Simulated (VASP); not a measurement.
ScF3, 4 atoms in the cell. It takes space group Pm-3m (No. 221, cubic). Conventional cell: a = 4.012 Å, b = 4.012 Å, c = 4.012 Å, α = 90.00°, β = 90.00°, γ = 90.00°. Sc (site symmetry m-3m) is surrounded by 6 F at 2.01 Å. F (site symmetry 4/mmm) has 2 Sc at 2.01 Å as nearest neighbours. 

```yaml
Program: VASP 6.6.1
Task: relaxation of cell and atoms
Functional: r2SCAN
Potentials_or_basis: VASP PAW PBE potentials, release 64 (Sc_sv, F)
Cutoff: 600 eV
k_mesh: 8 × 8 × 8
Occupations: gaussian, width 0.03 eV
Spin: no spin polarisation
Further_INCAR_settings: ALGO = Normal; EDIFF = 1e-06; IBRION = 2; EDIFFG = -0.01; NSW = 90; ISIF = 3
```

Potentials or basis: VASP PAW PBE potentials, release 64 (Sc_sv, F).

Launch:

```bash
$ cat potpaw_PBE.64/Sc_sv/POTCAR potpaw_PBE.64/F/POTCAR > POTCAR
$ mpirun -np 1 vasp_std > vasp.out
```

Hardware: 1 thread of Intel(R) Xeon(R) Platinum 8259CL CPU @ 2.50GHz (Skylake/Cascade Lake), on a shared host.

Task: How long does it take, and how much memory?

Result: Run time: 6.9 min on 1 thread of Intel(R) Xeon(R) Platinum 8259CL CPU @ 2.50GHz (Skylake/Cascade Lake), with other jobs on the host, peak memory 0.23 GiB. Counts: scf iterations 51, k points 35, ion steps 3.
